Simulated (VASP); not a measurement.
# LaTaS3 (Pm-3m) in VASP: single point with PBE

Aim: the single point of LaTaS3 with PBE.

Program: VASP 6.6.1. These are calculated values, not measurements. Logs are shortened: lines on timing, memory, paths and dates and some standing lists are left out, and cuts for length are marked.

## 1. Starting point

Symmetry: Pm-3m, No. 221, cubic system. The conventional cell has a = 4.783 Å, b = 4.783 Å, c = 4.783 Å, α = 90.00°, β = 90.00°, γ = 90.00°. Ta (site symmetry m-3m) is surrounded by 6 S at 2.39 Å. La (site symmetry m-3m) has 12 S at 3.38 Å as nearest neighbours. S (site symmetry 4/mmm) has 2 Ta at 2.39 Å as nearest neighbours.

The cell comes from a database or a generator and needn't be the stable form of this composition.

## 2. Single point, PBE

Input file INCAR:

```
SYSTEM = LaTaS3
PREC = Accurate
ENCUT = 520
EDIFF = 1E-6
ISMEAR = -1
SIGMA = 0.05
LREAL = .FALSE.
LASPH = .TRUE.
NELM = 100
ALGO = Normal
ISIF = 2
LWAVE = .FALSE.
LCHARG = .TRUE.
GGA = PE
LELF = .TRUE.
LVHAR = .TRUE.
NBANDS = 28
```

Input file KPOINTS:

```
Automatic mesh
0
G
  5 5 5
  0 0 0
```

Input file POSCAR:

```
LaTaS3
1.0
    4.7833831698      0.0000000000      0.0000000000
    0.0000000000      4.7833831698      0.0000000000
    0.0000000000      0.0000000000      4.7833831698
Ta La S
1 1 3
Direct
    0.5000000000      0.5000000000      0.5000000000
    0.0000000000      0.0000000000      0.0000000000
    0.5000000000      0.0000000000      0.5000000000
    0.0000000000      0.5000000000      0.5000000000
    0.5000000000      0.5000000000      0.0000000000
```

Potentials or basis: VASP PAW PBE potentials, release 64 (Ta_pv, La, S).

Started as:

```console
> cat potpaw_PBE.64/Ta_pv/POTCAR potpaw_PBE.64/La/POTCAR potpaw_PBE.64/S/POTCAR > POTCAR
> mpirun -np 1 vasp_std > vasp.out
```

OUTCAR:

```text
SYSTEM = LaTaS3
   PREC = Accurate
   ENCUT = 520
   EDIFF = 1E-6
   ISMEAR = -1
   LREAL = .FALSE.
   LASPH = .TRUE.
   NELM = 100
   ISIF = 2
   GGA = PE

 ion  position               nearest neighbor table
   1  0.500  0.500  0.500-   3 2.39   4 2.39   5 2.39   5 2.39   3 2.39   4 2.39
   2  0.000  0.000  0.000-
   3  0.500  0.000  0.500-   1 2.39   1 2.39
   4  0.000  0.500  0.500-   1 2.39   1 2.39
   5  0.500  0.500  0.000-   1 2.39   1 2.39

  LATTYP: Found a simple cubic cell.
 ALAT       =     4.7833831698

  Lattice vectors:

 A1 = (   4.7833831698,   0.0000000000,   0.0000000000)
 A2 = (   0.0000000000,   4.7833831698,   0.0000000000)
 A3 = (   0.0000000000,   0.0000000000,   4.7833831698)

Analysis of symmetry for initial positions (statically):
=====================================================================
 Subroutine PRICEL returns:
 Original cell was already a primitive cell.

 Routine SETGRP: Setting up the symmetry group for a
 simple cubic supercell.

 Subroutine GETGRP returns: Found 48 space group operations
 (whereof 48 operations were pure point group operations)
 out of a pool of 48 trial point group operations.

The static configuration has the point symmetry O_h .

Analysis of symmetry for dynamics (positions and initial velocities):
=====================================================================
 Subroutine PRICEL returns:
 Original cell was already a primitive cell.

 Routine SETGRP: Setting up the symmetry group for a
 simple cubic supercell.

 Subroutine GETGRP returns: Found 48 space group operations
 (whereof 48 operations were pure point group operations)
 out of a pool of 48 trial point group operations.

The dynamic configuration has the point symmetry O_h .

 Subroutine INISYM returns: Found 48 space group operations
 (whereof 48 operations are pure point group operations),
 and found     1 'primitive' translations

----------------------------------------------------------------------------------------

                                     Primitive cell

  volume of cell :     109.4474

  direct lattice vectors                    reciprocal lattice vectors
     4.783383170  0.000000000  0.000000000     0.209057055  0.000000000  0.000000000
     0.000000000  4.783383170  0.000000000     0.000000000  0.209057055  0.000000000
     0.000000000  0.000000000  4.783383170     0.000000000  0.000000000  0.209057055

  length of vectors
     4.783383170  4.783383170  4.783383170     0.209057055  0.209057055  0.209057055

  position of ions in fractional coordinates (direct lattice)
     0.500000000  0.500000000  0.500000000
     0.000000000  0.000000000  0.000000000
     0.500000000  0.000000000  0.500000000
     0.000000000  0.500000000  0.500000000
     0.500000000  0.500000000  0.000000000

  ion indices of the primitive-cell ions
   primitive index   ion index
                 1           1
                 2           2
                 3           3
                 4           4
                 5           5

----------------------------------------------------------------------------------------

 KPOINTS: Automatic mesh

Automatic generation of k-mesh.
 Grid dimensions read from file:
 generate k-points for:    5    5    5

 Generating k-lattice:

  Cartesian coordinates                     Fractional coordinates (reciprocal lattice)
     0.041811411  0.000000000  0.000000000     0.200000000  0.000000000  0.000000000
     0.000000000  0.041811411  0.000000000     0.000000000  0.200000000  0.000000000
     0.000000000  0.000000000  0.041811411     0.000000000  0.000000000  0.200000000

  Length of vectors
     0.041811411  0.041811411  0.041811411

  Shift w.r.t. Gamma in fractional coordinates (k-lattice)
     0.000000000  0.000000000  0.000000000

 Subroutine IBZKPT returns following result:
 ===========================================

 Found     10 irreducible k-points:

 Following reciprocal coordinates:
            Coordinates               Weight
  0.000000  0.000000  0.000000      1.000000
  0.200000  0.000000  0.000000      6.000000
  0.400000  0.000000  0.000000      6.000000
  0.200000  0.200000  0.000000     12.000000
  0.400000  0.200000  0.000000     24.000000
  0.400000  0.400000  0.000000     12.000000
  0.200000  0.200000  0.200000      8.000000
  0.400000  0.200000  0.200000     24.000000
  0.400000  0.400000  0.200000     24.000000
  0.400000  0.400000  0.400000      8.000000
   k-points           NKPTS =     10   k-points in BZ     NKDIM =     10   number of bands    NBANDS=     28
   number of dos      NEDOS =    301   number of ions     NIONS =      5
   total plane-waves  NPLWV =  46656
   dimension x,y,z NGX =    36 NGY =   36 NGZ =   36
   dimension x,y,z NGXF=    72 NGYF=   72 NGZF=   72
   ions per type =               1   1   3
   NGX,Y,Z   is equivalent  to a cutoff of  12.51, 12.51, 12.51 a.u.
   NGXF,Y,Z  is equivalent  to a cutoff of  25.02, 25.02, 25.02 a.u.
 SYSTEM =  LaTaS3
   PREC   = accura    normal or accurate (medium, high low for compatibility)
   ISTART =      0    job   : 0-new  1-cont  2-samecut
   ICHARG =      2    charge: 1-file 2-atom 10-const
   ISPIN  =      1    spin polarized calculation?
   LNONCOLLINEAR =      F non collinear calculations
   LSORBIT =      F    spin-orbit coupling
   LASPH  =      T    aspherical Exc in radial PAW
   ENCUT  =  520.0 eV  38.22 Ry    6.18 a.u.   8.89  8.89  8.89*2*pi/ulx,y,z
   NELM   =    100;   NELMIN=  2; NELMDL= -5     # of ELM steps
   EDIFF  = 0.1E-05   stopping-criterion for ELM
   LREAL  =      F    real-space projection
   EDIFFG = 0.1E-04   stopping-criterion for IOM
   NSW    =      0    number of steps for IOM
   IBRION =     -1    ionic relax: 0-MD 1-quasi-New 2-CG
   NFREE  =      0    steps in history (QN), initial steepest desc. (CG)
   ISIF   =      2    stress and relaxation
   ISYM   =      2    0-nonsym 1-usesym 2-fastsym
   POTIM  = 0.5000    time-step for ionic-motion
   TEBEG  =    0.0;   TEEND  =   0.0 temperature during run
   PSTRESS=    0.0 pullay stress
   NELECT =      40.0000    total number of electrons
   NUPDOWN=      -1.0000    fix difference up-down
   EMIN   =  10.00;   EMAX   =-10.00  energy-range for DOS
   EFERMI =   0.00;   METHOD = LEGACY
   ISMEAR =    -1;   SIGMA  =   0.05  broadening in eV -4-tet -1-fermi 0-gaus
   EFERMI_NEDOS =   21; number of points for ismear=-14 and -15
   IALGO  =     38    algorithm
   IMIX   =      4    mixing-type and parameters
     AMIX     =   0.40;   BMIX     =  1.00
     AMIX_MAG =   1.60;   BMIX_MAG =  1.00
  volume/ion in A,a.u.               =      21.89       147.72
  Fermi-wavevector in a.u.,A,eV,Ry     =   1.170468  2.211864 18.639928  1.369996
  Thomas-Fermi vector in A             =   2.306926
   LORBIT       =      0    0 simple, 1 ext, 2 COOP (PROOUT), +10 PAW based schemes
   GGA     = PE    functional components
   LHFCALC =     F    Hartree Fock is set to
   AEXX    =    0.0000 exact exchange contribution
   IVDW    =     0    specifies the selected vdW correction
   LEPSILON=     F    determine dielectric tensor
   LRPA    =     F    only Hartree local field effects (RPA)
 non-spin polarized calculation
  energy-cutoff  :      520.00
  volume of cell :      109.45
 maximum number of plane-waves:      2968
 NGX is ok and might be reduce to    36
   NGX = 17   NGY = 17   NGZ = 17

 number of electron      40.0000001 magnetization

 Free energy of the ion-electron system (eV)
  ---------------------------------------------------
  ext. energy  EPLUGINS =         0.00000000
  ---------------------------------------------------
  free energy    TOTEN  =       -35.41403944 eV

  energy without entropy =      -35.39813788  energy(sigma->0) =      -35.40608866

 E-fermi :   7.6433     XC(G=0): -10.2733

 val. band max:        7.3789321745   @ k =   0.2000   0.2000   0.2000
 cond. band min:       7.6468610893   @ k =   0.4000   0.2000   0.2000
 fundamental gap:      0.2679289148
 Fermi energy:         7.6432920568

 k-point     1 :       0.0000    0.0000    0.0000
  band No.  band energies     occupation
      1     -27.9188      2.00000
      2     -27.9188      2.00000
      3     -27.9188      2.00000
      4     -26.6017      2.00000
      5     -10.2267      2.00000
      6     -10.2267      2.00000
[... 20 lines left out ...]
     27       8.4331      0.00000
     28       8.4332      0.00000

 k-point     2 :       0.2000    0.0000    0.0000
  band No.  band energies     occupation
      1     -27.9228      2.00000
      2     -27.9187      2.00000
      3     -27.9187      2.00000
      4     -26.6005      2.00000
      5     -10.2965      2.00000
      6     -10.2228      2.00000
[... 20 lines left out ...]
     27       8.4180      0.00000
     28       8.4784      0.00000

 k-point     3 :       0.4000    0.0000    0.0000
  band No.  band energies     occupation
      1     -27.9293      2.00000
      2     -27.9186      2.00000
      3     -27.9186      2.00000
      4     -26.5984      2.00000
      5     -10.4007      2.00000
      6     -10.2164      2.00000
[... 20 lines left out ...]
     27       8.4257      0.00000
     28       8.7397      0.00000

 k-point     4 :       0.2000    0.2000    0.0000
  band No.  band energies     occupation
      1     -27.9228      2.00000
      2     -27.9226      2.00000
      3     -27.9186      2.00000
      4     -26.5994      2.00000
      5     -10.2998      2.00000
      6     -10.2672      2.00000
[... 144 lines left out ...]
     27       8.5059      0.00000
     28       8.6345      0.00000

 k-point     9 :       0.4000    0.4000    0.2000
  band No.  band energies     occupation
      1     -27.9287      2.00000
      2     -27.9286      2.00000
      3     -27.9222      2.00000
      4     -26.5951      2.00000
      5     -10.3255      2.00000
      6     -10.3154      2.00000
[... 20 lines left out ...]
     27       8.6987      0.00000
     28       8.9793      0.00000

 k-point    10 :       0.4000    0.4000    0.4000
  band No.  band energies     occupation
      1     -27.9285      2.00000
      2     -27.9285      2.00000
      3     -27.9285      2.00000
      4     -26.5935      2.00000
      5     -10.3015      2.00000
      6     -10.2918      2.00000
[... 20 lines left out ...]
     27       8.9235      0.00000
     28       9.0659      0.00000

------------------------ aborting loop because EDIFF is reached ----------------------------------------

  FORCE on cell =-STRESS in cart. coord.  units (eV):
  Direction    XX          YY          ZZ          XY          YZ          ZX
  --------------------------------------------------------------------------------------
  -------------------------------------------------------------------------------------
  Total       -0.0207916     -0.0207916     -0.0207916      0.0000000     -0.0000000      0.0000000
  in kB       -0.3043637     -0.3043637     -0.3043637      0.0000000     -0.0000000      0.0000000
  external PRESSURE =      -0.3043637 kB  Pullay stress =       0.0000000 kB

 VOLUME and BASIS-vectors are now :
 -----------------------------------------------------------------------------
  energy-cutoff  :      520.00
  volume of cell :      109.45
      direct lattice vectors                 reciprocal lattice vectors
     4.783383170  0.000000000  0.000000000     0.209057055  0.000000000  0.000000000
     0.000000000  4.783383170  0.000000000     0.000000000  0.209057055  0.000000000
     0.000000000  0.000000000  4.783383170     0.000000000  0.000000000  0.209057055

 POSITION                                       TOTAL-FORCE (eV/Angst)
 -----------------------------------------------------------------------------------
      2.39169      2.39169      2.39169         0.000000      0.000000      0.000000
      0.00000      0.00000      0.00000         0.000000      0.000000      0.000000
      2.39169      0.00000      2.39169         0.000000      0.000000      0.000000
      0.00000      2.39169      2.39169         0.000000      0.000000      0.000000
      2.39169      2.39169      0.00000         0.000000      0.000000      0.000000
 -----------------------------------------------------------------------------------
    total drift:                                0.000000      0.000000      0.000000

  FREE ENERGIE OF THE ION-ELECTRON SYSTEM (eV)
  ---------------------------------------------------
  free  energy   TOTEN  =       -35.4140394366 eV

  energy  without entropy=      -35.3981378843  energy(sigma->0) =      -35.40608866
```

It took 17 s on 1 thread of Intel Xeon 6975P-C (Granite Rapids), shared host; peak memory 0.22 GiB.

Results:

```yaml
Free_energy: -35.4140 eV
Pressure: 0.0 GPa
Band_gap_on_the_k_mesh: none (metal or under the smearing width)
```
